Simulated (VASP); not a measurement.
# MnBi2Te4: structure and properties in VASP, part 5 of 8

What structure does MnBi2Te4 take at this level, and what are its properties? The start is a cell from a database of measured crystal structures.

VASP 6.6.1, plane waves and PAW; the level of theory is named at each step.

Still holding for the runs below: The cell holds one magnetic atom, so no antiferromagnetic order fits into it. Experiment finds antiferromagnetic order in this phase (below 24.5 K, arxiv:2002.07390), so this ferromagnetic run describes another state. The valence top and the conduction bottom belong to opposite spins.

So far, gap on the k-mesh (eV): step 2 (relaxing cell and atoms (PBEsol + U)) 0.402; step 3 (second relaxation) 0.402.

### Step 6. Density of states (PBEsol + U)

Level of this step: PBEsol, DFT+U (Mn d 5 eV), spin-polarised from a ferromagnetic start; plane waves and PAW (Mn_pv, Bi_d, Te) (VASP).

Here the states are counted by energy and projected on the atoms. The mesh is finer than in the run before.

The input, INCAR:

```
SYSTEM = MnBi2Te4
PREC = Accurate
ENCUT = 400
EDIFF = 1E-06
NELM = 100
ISMEAR = -5
SIGMA = 0.05
LREAL = .FALSE.
ALGO = Normal
GGA = PS
NBANDS = 59
ISPIN = 2
MAGMOM = 4.584 0.024 0.024 0.016 0.016 -0.011 -0.011
LDAU = .TRUE.
LDAUTYPE = 2
LDAUL = 2 -1 -1
LDAUU = 5 0 0
LDAUJ = 0 0 0
LDAUPRINT = 1
LASPH = .TRUE.
LMAXMIX = 4
LORBIT = 11
LWAVE = .FALSE.
LCHARG = .FALSE.
KPAR = 4
NEDOS = 2001
```

The input, POSCAR:

```
MnBi2Te4
1.0
   -4.3234779363      0.0000000000      0.0000000000
    2.1617389681     -3.7442417255      0.0000000000
    2.1617389681      1.2480805752     13.4519635683
Mn Bi Te
1 2 4
Direct
    0.0000000000      0.0000000000      0.0000000000
    0.8481508342      0.4240754171      0.2722262512
    0.1518491658      0.5759245829      0.7277737488
    0.2674947544      0.1337473772      0.4012421316
    0.7325052456      0.8662526228      0.5987578684
    0.5888545561      0.2944272781      0.8832818342
    0.4111454439      0.7055727219      0.1167181658
```

The input, KPOINTS:

```
Automatic mesh
0
Gamma
9 9 9
0 0 0
```

The projector-augmented-wave data sets are Mn_pv, Bi_d and Te (PBE family, release 64).

The run is started by

```sh
$ mpirun -np 4 vasp_std
```

The program printed:

```text
[... set-up lines as in an earlier step ...]
 entering main loop
       N       E                     dE             d eps       ncg     rms          rms(c)
DAV:   1     0.582974861706E+03    0.58297E+03   -0.25998E+04 21524   0.913E+02
DAV:   2     0.339583915561E+02   -0.54902E+03   -0.51776E+03 20868   0.277E+02
DAV:   3    -0.284376626255E+02   -0.62396E+02   -0.60675E+02 23804   0.109E+02
DAV:   4    -0.311415285451E+02   -0.27039E+01   -0.26913E+01 23861   0.239E+01
DAV:   5    -0.312689957598E+02   -0.12747E+00   -0.12745E+00 27920   0.507E+00    0.118E+01
DAV:   6    -0.313964652397E+02   -0.12747E+00   -0.61529E+00 22764   0.196E+01    0.125E+01
DAV:   7    -0.318845941878E+02   -0.48813E+00   -0.12728E+00 22830   0.406E+00    0.666E+00
DAV:   8    -0.318631865236E+02    0.21408E-01   -0.12960E-01 25290   0.188E+00    0.350E+00
DAV:   9    -0.318627860088E+02    0.40051E-03   -0.33706E-02 22371   0.786E-01    0.851E-01
DAV:  10    -0.318627171706E+02    0.68838E-04   -0.47358E-03 23914   0.414E-01    0.321E-01
DAV:  11    -0.318629696369E+02   -0.25247E-03   -0.79530E-04 24903   0.121E-01    0.159E-01
DAV:  12    -0.318630034816E+02   -0.33845E-04   -0.18062E-04 22386   0.560E-02    0.642E-02
DAV:  13    -0.318630233793E+02   -0.19898E-04   -0.83776E-05 22974   0.304E-02    0.251E-02
DAV:  14    -0.318630252411E+02   -0.18618E-05   -0.64791E-06 21847   0.111E-02    0.178E-02
DAV:  15    -0.318630291349E+02   -0.38938E-05   -0.26625E-06 21497   0.541E-03    0.881E-03
DAV:  16    -0.318630311304E+02   -0.19955E-05   -0.79846E-07 17703   0.411E-03    0.417E-03
DAV:  17    -0.318630314792E+02   -0.34876E-06   -0.18969E-07 11555   0.172E-03
   1 F= -.31863031E+02 E0= -.31863031E+02  d E =0.000000E+00  mag=     4.9997
```

The job ended after 7.5 min (4 MPI ranks of Intel Xeon Platinum 8375C at 2.90GHz (Ice Lake), shared host; peak memory 4.1 GiB).

Parts of OUTCAR (step 6):

```text
   k-points           NKPTS =     85   k-points in BZ     NKDIM =     85   number of bands    NBANDS=     59

   NELECT =      67.0000    total number of electrons

atom =   1  type =  1  l = 2

 onsite density matrix

spin component  1

  0.9365 -0.0000 -0.0000  0.0047 -0.0000
 -0.0000  0.9411  0.0000  0.0000  0.0047
 -0.0000  0.0000  0.9343 -0.0000 -0.0000
  0.0047  0.0000 -0.0000  0.9411 -0.0000
 -0.0000  0.0047 -0.0000 -0.0000  0.9365

spin component  2

 occupancies and eigenvectors

  o =  0.0110  v =  0.0000  0.0000  0.0000  0.0000  0.0000 -0.0000  0.0000 -1.0000  0.0000 -0.0000      0.0000  0.0000  0.0000  0.0000  0.0000  0.0000  0.0000  0.0000  0.0000  0.0000
  o =  0.0113  v =  0.0000  0.0000  0.0000  0.0000  0.0000 -0.5289 -0.4499 -0.0000  0.3961  0.6008      0.0000  0.0000  0.0000  0.0000  0.0000  0.0000  0.0000  0.0000  0.0000  0.0000
  o =  0.0113  v =  0.0000  0.0000  0.0000  0.0000  0.0000 -0.6008  0.3961  0.0000  0.4499 -0.5289      0.0000  0.0000  0.0000  0.0000  0.0000  0.0000  0.0000  0.0000  0.0000  0.0000
  o =  0.0724  v =  0.0000  0.0000  0.0000  0.0000  0.0000  0.1218 -0.7837  0.0000  0.1626 -0.5869      0.0000  0.0000  0.0000  0.0000  0.0000  0.0000  0.0000  0.0000  0.0000  0.0000
  o =  0.0724  v =  0.0000  0.0000  0.0000  0.0000  0.0000 -0.5869 -0.1626  0.0000 -0.7837 -0.1218      0.0000  0.0000  0.0000  0.0000  0.0000  0.0000  0.0000  0.0000  0.0000  0.0000
  o =  0.9335  v =  0.5781  0.3880  0.0000 -0.3618 -0.6200  0.0000  0.0000  0.0000  0.0000  0.0000      0.0000  0.0000  0.0000  0.0000  0.0000  0.0000  0.0000  0.0000  0.0000  0.0000
  o =  0.9335  v =  0.6200 -0.3618  0.0000 -0.3880  0.5781  0.0000  0.0000  0.0000  0.0000  0.0000      0.0000  0.0000  0.0000  0.0000  0.0000  0.0000  0.0000  0.0000  0.0000  0.0000
  o =  0.9343  v =  0.0000 -0.0000 -1.0000 -0.0000  0.0000  0.0000  0.0000  0.0000  0.0000  0.0000      0.0000  0.0000  0.0000  0.0000  0.0000  0.0000  0.0000  0.0000  0.0000  0.0000
  o =  0.9441  v =  0.1314 -0.8212  0.0000  0.2100 -0.5140  0.0000  0.0000  0.0000  0.0000  0.0000      0.0000  0.0000  0.0000  0.0000  0.0000  0.0000  0.0000  0.0000  0.0000  0.0000
  o =  0.9441  v = -0.5140 -0.2100  0.0000 -0.8212 -0.1314  0.0000  0.0000  0.0000  0.0000  0.0000      0.0000  0.0000  0.0000  0.0000  0.0000  0.0000  0.0000  0.0000  0.0000  0.0000

 E-fermi :   6.3714

 spin component 1
 k-point     1 :       0.0000    0.0000    0.0000
  band No.  band energies     occupation
    ...
     32       5.4234      1.00000
     33       5.4234      1.00000
     34       5.5288      1.00000
     35       5.5288      1.00000
     36       6.3234      1.00000
     37       6.7468      0.00000
     38       7.5166      0.00000
     39       7.5166      0.00000
     40       7.6060      0.00000
     41       7.7288      0.00000
    ...

 k-point     2 :       0.1111    0.0000    0.0000
  band No.  band energies     occupation
    ...
     32       5.2135      1.00000
     33       5.2686      1.00000
     34       5.5005      1.00000
     35       5.7113      1.00000
     36       5.8986      1.00000
     37       7.1888      0.00000
     38       7.4966      0.00000
     39       7.5579      0.00000
     40       8.0544      0.00000
     41       8.1396      0.00000
    ...

  Total       -0.0589955     -0.0589955     -0.0187589     -0.0000000     -0.0000000      0.0000000
  in kB       -0.4340569     -0.4340569     -0.1380178     -0.0000000     -0.0000000      0.0000000
  external PRESSURE =      -0.3353772 kB  Pullay stress =       0.0000000 kB

 POSITION                                       TOTAL-FORCE (eV/Angst)
 -----------------------------------------------------------------------------------
      0.00000      0.00000      0.00000         0.000000      0.000000      0.000000
     -2.16174     -1.24808      3.66198        -0.000000      0.000000      0.016971
      2.16174     -1.24808      9.78999         0.000000     -0.000000     -0.016971
     -0.00000      0.00000      5.39749         0.000000     -0.000000     -0.036098
     -0.00000     -2.49616      8.05447        -0.000000      0.000000      0.036098
      0.00000     -0.00000     11.88188        -0.000000      0.000000      0.001443
     -0.00000     -2.49616      1.57009         0.000000     -0.000000     -0.001443
 -----------------------------------------------------------------------------------
    total drift:                               -0.000000      0.000000     -0.000000

  FREE ENERGIE OF THE ION-ELECTRON SYSTEM (eV)
  ---------------------------------------------------
  free  energy   TOTEN  =       -31.8630314792 eV

  energy  without entropy=      -31.8630314792  energy(sigma->0) =      -31.86303148

 magnetization (x)
# of ion       s       p       d       tot
------------------------------------------
    1        0.048   0.035   4.501   4.583
    2        0.001   0.022   0.001   0.024
    3        0.001   0.022   0.001   0.024
    4        0.002   0.014   0.001   0.016
    5        0.002   0.014   0.001   0.016
    6        0.008  -0.023   0.004  -0.011
    7        0.008  -0.023   0.004  -0.011
--------------------------------------------------
tot          0.069   0.061   4.511   4.641

[... 7 parts as in an earlier step ...]

[... 15 further parts left out ...]
```

Numbers from this step:

```
irreducible k points                            : 85
Fermi energy                                    : 6.371 eV
pressure                                        : -0.03354 GPa
least direct gap on the k-mesh, within one spin : 0.4234 eV
gap on the k-mesh                               : 0.3985 eV
```

The density of states has structure finer than the step of the table below, so its rows give means over 1 eV, whole bins alone (the curve runs from -12.0 to 3.37 eV). Peaks (eV: height): total down 1.6: 5.46, 2.3: 5.08, 2.7: 5.38, 3.0: 8.50; total up -11.0: 5.63, -5.9: 16.9, -5.6: 13.2, -0.7: 4.36; Te p up -1.8: 1.12, -0.7: 1.89, 1.7: 0.720, 2.9: 0.728; Te p down -3.0: 1.05, -1.9: 1.40, -1.5: 1.42, -1.0: 1.69; Mn d up -5.9: 13.6, -5.6: 11.8.

States under -12.0 eV and over 3.4 eV are left out. Density of states against energy, zero at the valence-band top; means over each step; 7 of 17 lines; values in states/eV/cell:

| energy (eV) | total down | total up | Te p up | Te p down | Mn d up | Mn d down | Bi p up |
| --- | --- | --- | --- | --- | --- | --- | --- |
| -11 | 2.12 | 2.11 | 0.00655 | 0.00657 | 0.0172 | 0.00339 | 0.0233 |
| -10 | 1.36 | 1.37 | 0.0169 | 0.0161 | 0.00744 | 0.00139 | 0.00909 |
| -9 | 0.498 | 0.450 | 0.00664 | 0.00734 | 0.00228 | 2.7e-4 | 0.00292 |
| -8 | 0.00457 | 0.00223 | 2.0e-5 | 2.6e-5 | 0 | 0 | 3.3e-6 |
| -7 | 0 | 0 | 0 | 0 | 0 | 0 | 0 |
| -6 | 0 | 4.96 | 0.136 | 0 | 4.14 | 0 | 0.0299 |
| -5 | 1.28 | 1.29 | 0.253 | 0.309 | 0.212 | 0.00349 | 0.116 |
| -4 | 2.45 | 2.43 | 0.595 | 0.644 | 0.132 | 0.0129 | 0.284 |
| -3 | 2.78 | 2.80 | 0.791 | 0.833 | 0.0623 | 0.0216 | 0.355 |
| -2 | 3.05 | 2.66 | 0.901 | 1.11 | 0.0451 | 0.0570 | 0.229 |
| -1 | 2.40 | 2.63 | 1.09 | 0.988 | 0.0946 | 0.0759 | 0.0894 |
| 0 | 0.0465 | 0.243 | 0.104 | 0.0181 | 0.00687 | 4.5e-4 | 0.00778 |
| 1 | 2.13 | 1.81 | 0.270 | 0.258 | 0.00744 | 0.117 | 0.445 |
| 2 | 4.01 | 2.87 | 0.607 | 0.568 | 0.0215 | 0.853 | 0.725 |

The gap on this mesh is 0.40 eV. In the top eV of the valence band the largest shares in the PAW spheres are Te p 42 %; in the lowest eV of the conduction band, Bi p 25 % and Te p 13 %. The rest lies in smaller channels or between the spheres.

### Step 7. Core-level energies (PBEsol + U)

Core levels shift with the potential at each site, so they tell like atoms on unlike sites apart.

Changes to INCAR since step 6:

```diff
@@ -5,3 +5,3 @@
 NELM = 100
-ISMEAR = -5
+ISMEAR = 0
 SIGMA = 0.05
@@ -10,3 +10,3 @@
 GGA = PS
-NBANDS = 59
+NBANDS = 48
 ISPIN = 2
@@ -25,2 +25,2 @@
 KPAR = 4
-NEDOS = 2001
+ICORELEVEL = 1
```

POSCAR is that of step 6.

The input, KPOINTS:

```
Automatic mesh
0
Gamma
6 6 6
0 0 0
```

The run is started by

```sh
$ mpirun -np 4 vasp_std
```

The program printed:

```text
[... set-up lines as in an earlier step ...]
 entering main loop
       N       E                     dE             d eps       ncg     rms          rms(c)
DAV:   1     0.586034631737E+03    0.58603E+03   -0.26937E+04  6736   0.112E+03
DAV:   2     0.317614534561E+02   -0.55427E+03   -0.53080E+03  6312   0.332E+02
DAV:   3    -0.284237189674E+02   -0.60185E+02   -0.58189E+02  7584   0.125E+02
DAV:   4    -0.311416615673E+02   -0.27179E+01   -0.27038E+01  7208   0.280E+01
DAV:   5    -0.312639181500E+02   -0.12226E+00   -0.12224E+00  8672   0.592E+00    0.118E+01
DAV:   6    -0.313527148491E+02   -0.88797E-01   -0.83318E+00  6616   0.239E+01    0.125E+01
DAV:   7    -0.318800119939E+02   -0.52730E+00   -0.16224E+00  7064   0.511E+00    0.672E+00
DAV:   8    -0.318565857989E+02    0.23426E-01   -0.15714E-01  7592   0.240E+00    0.356E+00
DAV:   9    -0.318577519777E+02   -0.11662E-02   -0.40514E-02  6848   0.984E-01    0.993E-01
DAV:  10    -0.318579696601E+02   -0.21768E-03   -0.58106E-03  7384   0.519E-01    0.349E-01
DAV:  11    -0.318581922016E+02   -0.22254E-03   -0.10866E-03  7344   0.164E-01    0.157E-01
DAV:  12    -0.318582154282E+02   -0.23227E-04   -0.22684E-04  6928   0.728E-02    0.746E-02
DAV:  13    -0.318582379478E+02   -0.22520E-04   -0.11993E-04  6968   0.389E-02    0.242E-02
DAV:  14    -0.318582400957E+02   -0.21479E-05   -0.73552E-06  6936   0.141E-02    0.189E-02
DAV:  15    -0.318582437276E+02   -0.36318E-05   -0.39280E-06  6704   0.718E-03    0.977E-03
DAV:  16    -0.318582466391E+02   -0.29116E-05   -0.17081E-06  5568   0.584E-03    0.503E-03
DAV:  17    -0.318582469708E+02   -0.33164E-06   -0.31430E-07  3928   0.246E-03
   1 F= -.31858247E+02 E0= -.31858247E+02  d E =-.128754E-10  mag=     4.9996
```

Run time: 2.8 min. Hardware: 4 MPI ranks; peak memory 2.1 GiB; 11 min of CPU time.

Parts of OUTCAR (step 7):

```text
   NELECT =      67.0000    total number of electrons

atom =   1  type =  1  l = 2

 onsite density matrix

spin component  1

  0.9365 -0.0000 -0.0000  0.0048 -0.0000
 -0.0000  0.9411  0.0000  0.0000  0.0048
 -0.0000  0.0000  0.9343 -0.0000 -0.0000
  0.0048  0.0000 -0.0000  0.9411 -0.0000
 -0.0000  0.0048 -0.0000 -0.0000  0.9365

spin component  2

 occupancies and eigenvectors

  o =  0.0110  v =  0.0000  0.0000  0.0000  0.0000  0.0000 -0.0000  0.0000 -1.0000  0.0000 -0.0000      0.0000  0.0000  0.0000  0.0000  0.0000  0.0000  0.0000  0.0000  0.0000  0.0000
  o =  0.0113  v =  0.0000  0.0000  0.0000  0.0000  0.0000 -0.5292 -0.4499 -0.0000  0.3969  0.5999      0.0000  0.0000  0.0000  0.0000  0.0000  0.0000  0.0000  0.0000  0.0000  0.0000
  o =  0.0113  v =  0.0000  0.0000  0.0000  0.0000  0.0000 -0.5999  0.3969  0.0000  0.4499 -0.5292      0.0000  0.0000  0.0000  0.0000  0.0000  0.0000  0.0000  0.0000  0.0000  0.0000
  o =  0.0723  v =  0.0000  0.0000  0.0000  0.0000  0.0000  0.1217 -0.7834  0.0000  0.1622 -0.5875      0.0000  0.0000  0.0000  0.0000  0.0000  0.0000  0.0000  0.0000  0.0000  0.0000
  o =  0.0723  v =  0.0000  0.0000  0.0000  0.0000  0.0000 -0.5875 -0.1622  0.0000 -0.7834 -0.1217      0.0000  0.0000  0.0000  0.0000  0.0000  0.0000  0.0000  0.0000  0.0000  0.0000
  o =  0.9335  v =  0.5759  0.3908  0.0000 -0.3634 -0.6193  0.0000  0.0000  0.0000  0.0000  0.0000      0.0000  0.0000  0.0000  0.0000  0.0000  0.0000  0.0000  0.0000  0.0000  0.0000
  o =  0.9335  v =  0.6193 -0.3634  0.0000 -0.3908  0.5759  0.0000  0.0000  0.0000  0.0000  0.0000      0.0000  0.0000  0.0000  0.0000  0.0000  0.0000  0.0000  0.0000  0.0000  0.0000
  o =  0.9343  v =  0.0000 -0.0000 -1.0000 -0.0000  0.0000  0.0000  0.0000  0.0000  0.0000  0.0000      0.0000  0.0000  0.0000  0.0000  0.0000  0.0000  0.0000  0.0000  0.0000  0.0000
  o =  0.9441  v =  0.1312 -0.8198  0.0000  0.2079 -0.5172  0.0000  0.0000  0.0000  0.0000  0.0000      0.0000  0.0000  0.0000  0.0000  0.0000  0.0000  0.0000  0.0000  0.0000  0.0000
  o =  0.9441  v = -0.5172 -0.2079  0.0000 -0.8198 -0.1312  0.0000  0.0000  0.0000  0.0000  0.0000      0.0000  0.0000  0.0000  0.0000  0.0000  0.0000  0.0000  0.0000  0.0000  0.0000

 the core state eigenenergies are
   1-  1s  -6417.1704  2s   -731.7420  2p   -617.9986  3s    -73.7228
   2-  1s -90629.6299  2s -16272.3461  2p -13912.7122  3s  -3920.2963  3p  -3246.5254
       3d  -2571.4486  4s   -892.0287  4p   -671.3605  4d   -419.5983  4f   -142.3766
       5s   -147.4748  5p    -85.5702
   3-  1s -90629.6299  2s -16272.3461  2p -13912.7122  3s  -3920.2963  3p  -3246.5254
       3d  -2571.4486  4s   -892.0287  4p   -671.3605  4d   -419.5983  4f   -142.3766
       5s   -147.4748  5p    -85.5702
   4-  1s -31609.7554  2s  -4837.3202  2p  -4340.7185  3s   -953.5218  3p   -792.1798
       3d   -548.4308  4s   -153.0067  4p   -103.0444  4d    -30.3648
   5-  1s -31609.7554  2s  -4837.3202  2p  -4340.7185  3s   -953.5218  3p   -792.1798
       3d   -548.4308  4s   -153.0067  4p   -103.0444  4d    -30.3648
   6-  1s -31609.2964  2s  -4836.8805  2p  -4340.2758  3s   -953.1041  3p   -791.7618
       3d   -548.0111  4s   -152.6233  4p   -102.6646  4d    -29.9955
   7-  1s -31609.2964  2s  -4836.8805  2p  -4340.2758  3s   -953.1041  3p   -791.7618
       3d   -548.0111  4s   -152.6233  4p   -102.6646  4d    -29.9955

 E-fermi :   6.5468

 k-point     2 :       0.1667    0.0000    0.0000
  band No.  band energies     occupation
    ...
     32       5.0882      1.00000
     33       5.2077      1.00000
     34       5.5344      1.00000
     35       5.5970      1.00000
     36       5.8784      1.00000
     37       7.0172      0.00000
     38       7.7712      0.00000
     39       7.9302      0.00000
     40       8.1720      0.00000
     41       8.2562      0.00000
    ...

 k-point     4 :       0.5000    0.0000    0.0000
  band No.  band energies     occupation
    ...
     32       4.0466      1.00000
     33       4.1897      1.00000
     34       4.2115      1.00000
     35       5.1882      1.00000
     36       5.6816      1.00000
     37       7.1715      0.00000
     38       7.3712      0.00000
     39       7.7001      0.00000
     40       8.4320      0.00000
     41       9.1756      0.00000
    ...

  Total       -0.0442588     -0.0442588     -0.0651291     -0.0000000     -0.0000000      0.0000000
  in kB       -0.3256321     -0.3256321     -0.4791844     -0.0000000     -0.0000000      0.0000000
  external PRESSURE =      -0.3768162 kB  Pullay stress =       0.0000000 kB

 POSITION                                       TOTAL-FORCE (eV/Angst)
 -----------------------------------------------------------------------------------
      0.00000      0.00000      0.00000         0.000000     -0.000000      0.000000
     -2.16174     -1.24808      3.66198         0.000000     -0.000000     -0.005690
      2.16174     -1.24808      9.78999        -0.000000      0.000000      0.005690
     -0.00000      0.00000      5.39749        -0.000000      0.000000      0.001605
     -0.00000     -2.49616      8.05447         0.000000     -0.000000     -0.001605
      0.00000     -0.00000     11.88188        -0.000000      0.000000      0.000050
     -0.00000     -2.49616      1.57009         0.000000     -0.000000     -0.000050
 -----------------------------------------------------------------------------------
    total drift:                               -0.000000      0.000000     -0.000000

  FREE ENERGIE OF THE ION-ELECTRON SYSTEM (eV)
  ---------------------------------------------------
  free  energy   TOTEN  =       -31.8582469708 eV

  energy  without entropy=      -31.8582469708  energy(sigma->0) =      -31.85824697

[... 20 parts as in an earlier step ...]

[... 3 further parts left out ...]
```

These are scalar-relativistic Kohn-Sham levels of the ground state, with no core hole, so they are not binding energies.

This step gave:

| Property | Result |
| --- | --- |
| bands | 48 |
| irreducible k points | 32 |
| Fermi energy | 6.547 eV |
| pressure | -0.03768 GPa |
| least direct gap on the k-mesh, within one spin | 0.4246 eV |
| gap on the k-mesh | 0.4019 eV |

Kohn-Sham core levels. Core levels, by row, the first 40 of 64 rows:

| atom | shell | level below the valence-band top (eV) |
| --- | --- | --- |
| Mn1 | 1s | 6424 |
| Mn1 | 2s | 738.1 |
| Mn1 | 2p | 624.3 |
| Mn1 | 3s | 80.07 |
| Bi2 | 1s | 90636 |
| Bi2 | 2s | 16279 |
| Bi2 | 2p | 13919 |
| Bi2 | 3s | 3927 |
| Bi2 | 3p | 3253 |
| Bi2 | 3d | 2578 |
| Bi2 | 4s | 898.4 |
| Bi2 | 4p | 677.7 |
| Bi2 | 4d | 425.9 |
| Bi2 | 4f | 148.7 |
| Bi2 | 5s | 153.8 |
| Bi2 | 5p | 91.92 |
| Bi3 | 1s | 90636 |
| Bi3 | 2s | 16279 |
| Bi3 | 2p | 13919 |
| Bi3 | 3s | 3927 |
| Bi3 | 3p | 3253 |
| Bi3 | 3d | 2578 |
| Bi3 | 4s | 898.4 |
| Bi3 | 4p | 677.7 |
| Bi3 | 4d | 425.9 |
| Bi3 | 4f | 148.7 |
| Bi3 | 5s | 153.8 |
| Bi3 | 5p | 91.92 |
| Te4 | 1s | 31616 |
| Te4 | 2s | 4844 |
| Te4 | 2p | 4347 |
| Te4 | 3s | 959.9 |
| Te4 | 3p | 798.5 |
| Te4 | 3d | 554.8 |
| Te4 | 4s | 159.4 |
| Te4 | 4p | 109.4 |
| Te4 | 4d | 36.71 |
| Te5 | 1s | 31616 |
| Te5 | 2s | 4844 |
| Te5 | 2p | 4347 |

The Te 1s level differs by about 0.5 eV between unlike sites.

(Part 5 of 8 ends here.)

[Lines on the potential files, build, host, timing and source positions are cut from VASP's logs without a mark.]

[Logs are printed without paths, hosts, clocks, repeated set-up lines and the standing remarks that a program may print on its own settings, such as how far it seeks lower states.]

[Hosts, paths, dates, database ids (printed as entryN), source tags and the programs' standing remarks are cut or masked in the printed files.]

[A measured line is paired with the nearest computed mode of its activity, which favours agreement.]

[In band tables of VASP the shares of atoms and orbitals are scaled to a sum of 1 inside the atoms' spheres.]
